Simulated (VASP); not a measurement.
# ZnPd3 (Pm-3m) in VASP: further runs

ZnPd3 is run at these levels: PBEsol; tasks: single point, relaxation of cell and atoms.

All numbers are computed with VASP 6.6.1; they aren't measurements. Logs are shortened: lines on timing, memory, paths and dates and some standing lists are left out, and cuts for length are marked.

### 1 The cell of the first run

Symmetry: Pm-3m, No. 221, cubic system. Conventional cell: a = 3.845 Å, b = 3.845 Å, c = 3.845 Å, α = 90.00°, β = 90.00°, γ = 90.00°. Within 3.6 Å of Zn (site symmetry m-3m) lie 12 Pd at 2.72 Å. Pd (site symmetry 4/mmm) has 4 Zn at 2.72 Å and 8 Pd at 2.72 Å within 3.6 Å.

### 2 Single point, PBEsol

INCAR reads:

```
SYSTEM = ZnPd3
PREC     = Accurate       ! precision mode
ENCUT    = 520            ! plane-wave cutoff, eV
EDIFF    = 1E-6           ! SCF threshold, eV
ISMEAR   = -1             ! smearing method
SIGMA    = 0.05           ! smearing width, eV
LREAL    = .False.        ! projectors in reciprocal space
LASPH    = .True.         ! aspherical terms in the spheres
NELM     = 100            ! most SCF steps
ALGO     = Normal         ! electronic algorithm
ISIF     = 2              ! what is computed and relaxed
LWAVE    = .False.        ! write WAVECAR
LCHARG   = .True.         ! write CHGCAR
GGA      = PS             ! functional
LELF     = .True.         ! ELF
LVHAR    = .True.       
NBANDS   = 29             ! bands
```

KPOINTS reads:

```
Automatic mesh
0
Gamma
  11 11 11
  0 0 0
```

POSCAR reads:

```
ZnPd3
1.0
    3.8449157749      0.0000000000      0.0000000000
    0.0000000000      3.8449157749      0.0000000000
    0.0000000000      0.0000000000      3.8449157749
Zn Pd
1 3
Direct
    0.0000000000      0.0000000000      0.0000000000
    0.0000000000      0.5000000000      0.5000000000
    0.5000000000      0.0000000000      0.5000000000
    0.5000000000      0.5000000000      0.0000000000
```

Potentials or basis: VASP PAW PBE potentials, release 64 (Zn, Pd).

Started as:

```console
cat potpaw_PBE.64/Zn/POTCAR potpaw_PBE.64/Pd/POTCAR > POTCAR
mpirun -np 1 vasp_std > vasp.out
```

OUTCAR:

```text
SYSTEM = ZnPd3
   PREC = Accurate
   ENCUT = 520
   EDIFF = 1E-6
   ISMEAR = -1
   LREAL = .False.
   LASPH = .True.
   NELM = 100
   ISIF = 2
   GGA = PS

 ion  position               nearest neighbor table
   1  0.000  0.000  0.000-   2 2.72   3 2.72   4 2.72   2 2.72   3 2.72   2 2.72   4 2.72   2 2.72
                             3 2.72   4 2.72   3 2.72   4 2.72
   2  0.000  0.500  0.500-   1 2.72   3 2.72   4 2.72   1 2.72   4 2.72   1 2.72   3 2.72   1 2.72
                             3 2.72   4 2.72   4 2.72   3 2.72
   3  0.500  0.000  0.500-   1 2.72   2 2.72   4 2.72   1 2.72   4 2.72   2 2.72   4 2.72   4 2.72
                             1 2.72   2 2.72   1 2.72   2 2.72
   4  0.500  0.500  0.000-   1 2.72   2 2.72   3 2.72   2 2.72   3 2.72   1 2.72   3 2.72   3 2.72
                             1 2.72   2 2.72   2 2.72   1 2.72

  LATTYP: Found a simple cubic cell.
 ALAT       =     3.8449157749

  Lattice vectors:

 A1 = (   3.8449157749,   0.0000000000,   0.0000000000)
 A2 = (   0.0000000000,   3.8449157749,   0.0000000000)
 A3 = (   0.0000000000,   0.0000000000,   3.8449157749)

Analysis of symmetry for initial positions (statically):
=====================================================================
 Subroutine PRICEL returns:
 Original cell was already a primitive cell.

 Routine SETGRP: Setting up the symmetry group for a
 simple cubic supercell.

 Subroutine GETGRP returns: Found 48 space group operations
 (whereof 48 operations were pure point group operations)
 out of a pool of 48 trial point group operations.

The static configuration has the point symmetry O_h .

Analysis of symmetry for dynamics (positions and initial velocities):
=====================================================================
 Subroutine PRICEL returns:
 Original cell was already a primitive cell.

 Routine SETGRP: Setting up the symmetry group for a
 simple cubic supercell.

 Subroutine GETGRP returns: Found 48 space group operations
 (whereof 48 operations were pure point group operations)
 out of a pool of 48 trial point group operations.

The dynamic configuration has the point symmetry O_h .

 Subroutine INISYM returns: Found 48 space group operations
 (whereof 48 operations are pure point group operations),
 and found     1 'primitive' translations

[... 97 lines left out ...]
   NELM   =    100;   NELMIN=  2; NELMDL= -5     # of ELM steps
   EDIFF  = 0.1E-05   stopping-criterion for ELM
   LREAL  =      F    real-space projection
   EDIFFG = 0.1E-04   stopping-criterion for IOM
   NSW    =      0    number of steps for IOM
   IBRION =     -1    ionic relax: 0-MD 1-quasi-New 2-CG
   NFREE  =      0    steps in history (QN), initial steepest desc. (CG)
   ISIF   =      2    stress and relaxation
   ISYM   =      2    0-nonsym 1-usesym 2-fastsym
   POTIM  = 0.5000    time-step for ionic-motion
   TEBEG  =    0.0;   TEEND  =   0.0 temperature during run
   PSTRESS=    0.0 pullay stress
   NELECT =      42.0000    total number of electrons
   NUPDOWN=      -1.0000    fix difference up-down
   EMIN   =  10.00;   EMAX   =-10.00  energy-range for DOS
   EFERMI =   0.00;   METHOD = LEGACY
   ISMEAR =    -1;   SIGMA  =   0.05  broadening in eV -4-tet -1-fermi 0-gaus
   EFERMI_NEDOS =   21; number of points for ismear=-14 and -15
   IALGO  =     38    algorithm
   IMIX   =      4    mixing-type and parameters
     AMIX     =   0.40;   BMIX     =  1.00
     AMIX_MAG =   1.60;   BMIX_MAG =  1.00
  volume/ion in A,a.u.               =      14.21        95.90
  Fermi-wavevector in a.u.,A,eV,Ry     =   1.480032  2.796855 29.803489  2.190495
  Thomas-Fermi vector in A             =   2.594116
   LORBIT       =      0    0 simple, 1 ext, 2 COOP (PROOUT), +10 PAW based schemes
   GGA     = PS    functional components
   LHFCALC =     F    Hartree Fock is set to
   AEXX    =    0.0000 exact exchange contribution
   IVDW    =     0    specifies the selected vdW correction
   LEPSILON=     F    determine dielectric tensor
   LRPA    =     F    only Hartree local field effects (RPA)
 non-spin polarized calculation
  energy-cutoff  :      520.00
  volume of cell :       56.84
 maximum number of plane-waves:      1551
 NGX is ok and might be reduce to    30
   NGX = 15   NGY = 15   NGZ = 15

 number of electron      41.9999979 magnetization

 Free energy of the ion-electron system (eV)
  ---------------------------------------------------
  ext. energy  EPLUGINS =         0.00000000
  ---------------------------------------------------
  free energy    TOTEN  =       -20.70957002 eV

  energy without entropy =      -20.67568520  energy(sigma->0) =      -20.69262761

 E-fermi :   8.3586     XC(G=0): -13.2183

 val. band max:        8.3562164732   @ k =   0.2727   0.1818   0.0909
 cond. band min:       8.3648727779   @ k =   0.3636   0.2727   0.2727
 fundamental gap:      0.0086563047
 Fermi energy:         8.3586289207

 k-point     1 :       0.0000    0.0000    0.0000
  band No.  band energies     occupation
      1      -0.0242      2.00000
      2       1.2925      2.00000
      3       1.2925      2.00000
      4       1.4647      2.00000
      5       1.4647      2.00000
      6       1.4647      2.00000
[... 757 lines left out ...]
     28      18.4137      0.00000
     29      19.9894      0.00000

 [... further k-points ...]

------------------------ aborting loop because EDIFF is reached ----------------------------------------

  FORCE on cell =-STRESS in cart. coord.  units (eV):
  Direction    XX          YY          ZZ          XY          YZ          ZX
  --------------------------------------------------------------------------------------
  -------------------------------------------------------------------------------------
  Total        0.0299324      0.0299324      0.0299324      0.0000000      0.0000000     -0.0000000
  in kB        0.8437072      0.8437072      0.8437072      0.0000000      0.0000000     -0.0000000
  external PRESSURE =       0.8437072 kB  Pullay stress =       0.0000000 kB

 VOLUME and BASIS-vectors are now :
 -----------------------------------------------------------------------------
  energy-cutoff  :      520.00
  volume of cell :       56.84
      direct lattice vectors                 reciprocal lattice vectors
     3.844915775  0.000000000  0.000000000     0.260083721  0.000000000  0.000000000
     0.000000000  3.844915775  0.000000000     0.000000000  0.260083721  0.000000000
     0.000000000  0.000000000  3.844915775     0.000000000  0.000000000  0.260083721

 POSITION                                       TOTAL-FORCE (eV/Angst)
 -----------------------------------------------------------------------------------
      0.00000      0.00000      0.00000         0.000000      0.000000      0.000000
      0.00000      1.92246      1.92246         0.000000      0.000000      0.000000
      1.92246      0.00000      1.92246         0.000000      0.000000      0.000000
      1.92246      1.92246      0.00000         0.000000      0.000000      0.000000
 -----------------------------------------------------------------------------------
    total drift:                                0.000000      0.000000     -0.000000

  FREE ENERGIE OF THE ION-ELECTRON SYSTEM (eV)
  ---------------------------------------------------
  free  energy   TOTEN  =       -20.7095700192 eV

  energy  without entropy=      -20.6756852015  energy(sigma->0) =      -20.69262761
```

OSZICAR:

```text
N       E                     dE             d eps       ncg     rms          rms(c)
DAV:   1     0.314263325957E+03    0.31426E+03   -0.21134E+04  3264   0.178E+03
DAV:   2    -0.251324420453E+01   -0.31678E+03   -0.30064E+03  3333   0.388E+02
DAV:   3    -0.215118898379E+02   -0.18999E+02   -0.18576E+02  3563   0.986E+01
DAV:   4    -0.218100221539E+02   -0.29813E+00   -0.29788E+00  3668   0.120E+01
DAV:   5    -0.218163521549E+02   -0.63300E-02   -0.63297E-02  3664   0.178E+00    0.144E+01
DAV:   6    -0.208094838700E+02    0.10069E+01   -0.32697E+00  3780   0.247E+01    0.705E+00
DAV:   7    -0.207340135121E+02    0.75470E-01   -0.17630E-01  4397   0.549E+00    0.367E+00
DAV:   8    -0.207115494558E+02    0.22464E-01   -0.68188E-02  3805   0.320E+00    0.622E-01
DAV:   9    -0.207097265342E+02    0.18229E-02   -0.45324E-03  4364   0.172E+00    0.168E-01
DAV:  10    -0.207095768658E+02    0.14967E-03   -0.93833E-04  3914   0.221E-01    0.501E-02
DAV:  11    -0.207095689695E+02    0.78963E-05   -0.46073E-05  4076   0.137E-01    0.175E-02
DAV:  12    -0.207095701143E+02   -0.11448E-05   -0.49460E-06  3412   0.461E-02    0.210E-03
DAV:  13    -0.207095700192E+02    0.95078E-07   -0.61270E-07  1929   0.978E-03
   1 F= -.20709570E+02 E0= -.20692628E+02  d E =-.338848E-01
```

Wall time 35 s (1 thread of AMD EPYC 9R45 (Zen 5), shared host); peak memory 0.19 GiB.

What came out:

- Free energy: -20.7096 eV
- Pressure: 0.1 GPa
- Band gap on the k mesh: zero (bands 21 and 22 overlap by 0.63 eV)

Levels at points of the mesh, in eV from the Fermi level:
| k point | band 19 | band 20 | band 21 | band 22 | band 23 | band 24 |
| --- | --- | --- | --- | --- | --- | --- |
| (0.00, 0.00, 0.00) | 0.35 | 0.35 | 0.35 | 2.03 | 2.03 | 2.03 |

Caveat: the PAW data sets were made with another functional, which shifts forces and pressure a little.

### 3 Relaxation of cell and atoms, PBEsol

This run uses another cell than the first one, of 14.57 Å³/atom.

INCAR reads:

```
SYSTEM = ZnPd3
PREC     = Accurate       ! precision mode
ENCUT    = 600            ! plane-wave cutoff, eV
EDIFF    = 1E-6           ! SCF threshold, eV
ISMEAR   = -1             ! smearing method
SIGMA    = 0.05           ! smearing width, eV
LREAL    = .False.        ! projectors in reciprocal space
LASPH    = .True.         ! aspherical terms in the spheres
NELM     = 100            ! most SCF steps
ALGO     = Normal         ! electronic algorithm
ISIF     = 3              ! what is computed and relaxed
LWAVE    = .False.        ! write WAVECAR
LCHARG   = .False.        ! write CHGCAR
GGA      = PS             ! functional
IBRION   = 2              ! ionic algorithm
NSW      = 80             ! ionic steps
EDIFFG   = -0.01          ! ionic threshold
```

KPOINTS reads:

```
regular mesh
0
Gamma
  11 11 11
  0 0 0
```

POSCAR reads:

```
ZnPd3
1.0
    3.8769000000      0.0000000000      0.0000000000
    0.0000000000      3.8769000000      0.0000000000
    0.0000000000      0.0000000000      3.8769000000
Zn Pd
1 3
Direct
    0.0000000000      0.0000000000      0.0000000000
    0.0000000000      0.5000000000      0.5000000000
    0.5000000000      0.0000000000      0.5000000000
    0.5000000000      0.5000000000      0.0000000000
```

Potentials or basis: VASP PAW PBE potentials, release 64 (Zn, Pd).

Started as:

```console
cat potpaw_PBE.64/Zn/POTCAR potpaw_PBE.64/Pd/POTCAR > POTCAR
mpirun -np 1 vasp_std > vasp.out
```

Wall time 1.7 min (1 thread of AMD EPYC 9R45 (Zen 5), shared host); peak memory 0.22 GiB.

It converged, with:

| Quantity | Value |
| --- | --- |
| Free energy | -20.7114 eV |
| Relaxed volume | 14.22 Å³/atom |
| Relaxed cell | a = 3.846 Å, b = 3.846 Å, c = 3.846 Å, α = 90.00°, β = 90.00°, γ = 90.00° |
| Space group after relaxing (to 0.1 Å) | Pm-3m (No. 221) |
| Energy gained by relaxing | 4.8 meV/atom |
| Ionic steps | 3 |
| Pressure after relaxing | -0.1 GPa |
| Band gap on the k mesh | zero (bands 21 and 22 overlap by 0.63 eV) |

Step by step:
```csv
step,energy change (eV),largest force (eV/Å),pressure (GPa),volume (Å³)
1,0.0000,0.0000,-4.24,58.27
2,0.0152,0.0000,6.38,55.08
3,-0.0191,0.0000,-0.09,56.87
```

Final structure:
```cif
data_structure
_symmetry_space_group_name_H-M 'P 1'
_symmetry_Int_Tables_number 1
_cell_length_a 3.8456
_cell_length_b 3.8456
_cell_length_c 3.8456
_cell_angle_alpha 90.000
_cell_angle_beta 90.000
_cell_angle_gamma 90.000
_cell_volume 56.87
loop_
_atom_site_label
_atom_site_type_symbol
_atom_site_fract_x
_atom_site_fract_y
_atom_site_fract_z
_atom_site_occupancy
Zn1 Zn 0.00000 0.00000 0.00000 1
Pd1 Pd 0.00000 0.50000 0.50000 1
Pd2 Pd 0.50000 0.00000 0.50000 1
Pd3 Pd 0.50000 0.50000 0.00000 1
```

Levels at points of the mesh, in eV from the Fermi level:
```tsv
k point	band 18	band 19	band 20	band 21	band 22	band 23	band 24	band 25
(0.00, 0.00, 0.00)	-0.03	0.35	0.35	0.35	2.03	2.03	2.03	7.57
```

Caveat: the PAW data sets were made with another functional, which shifts forces and pressure a little.
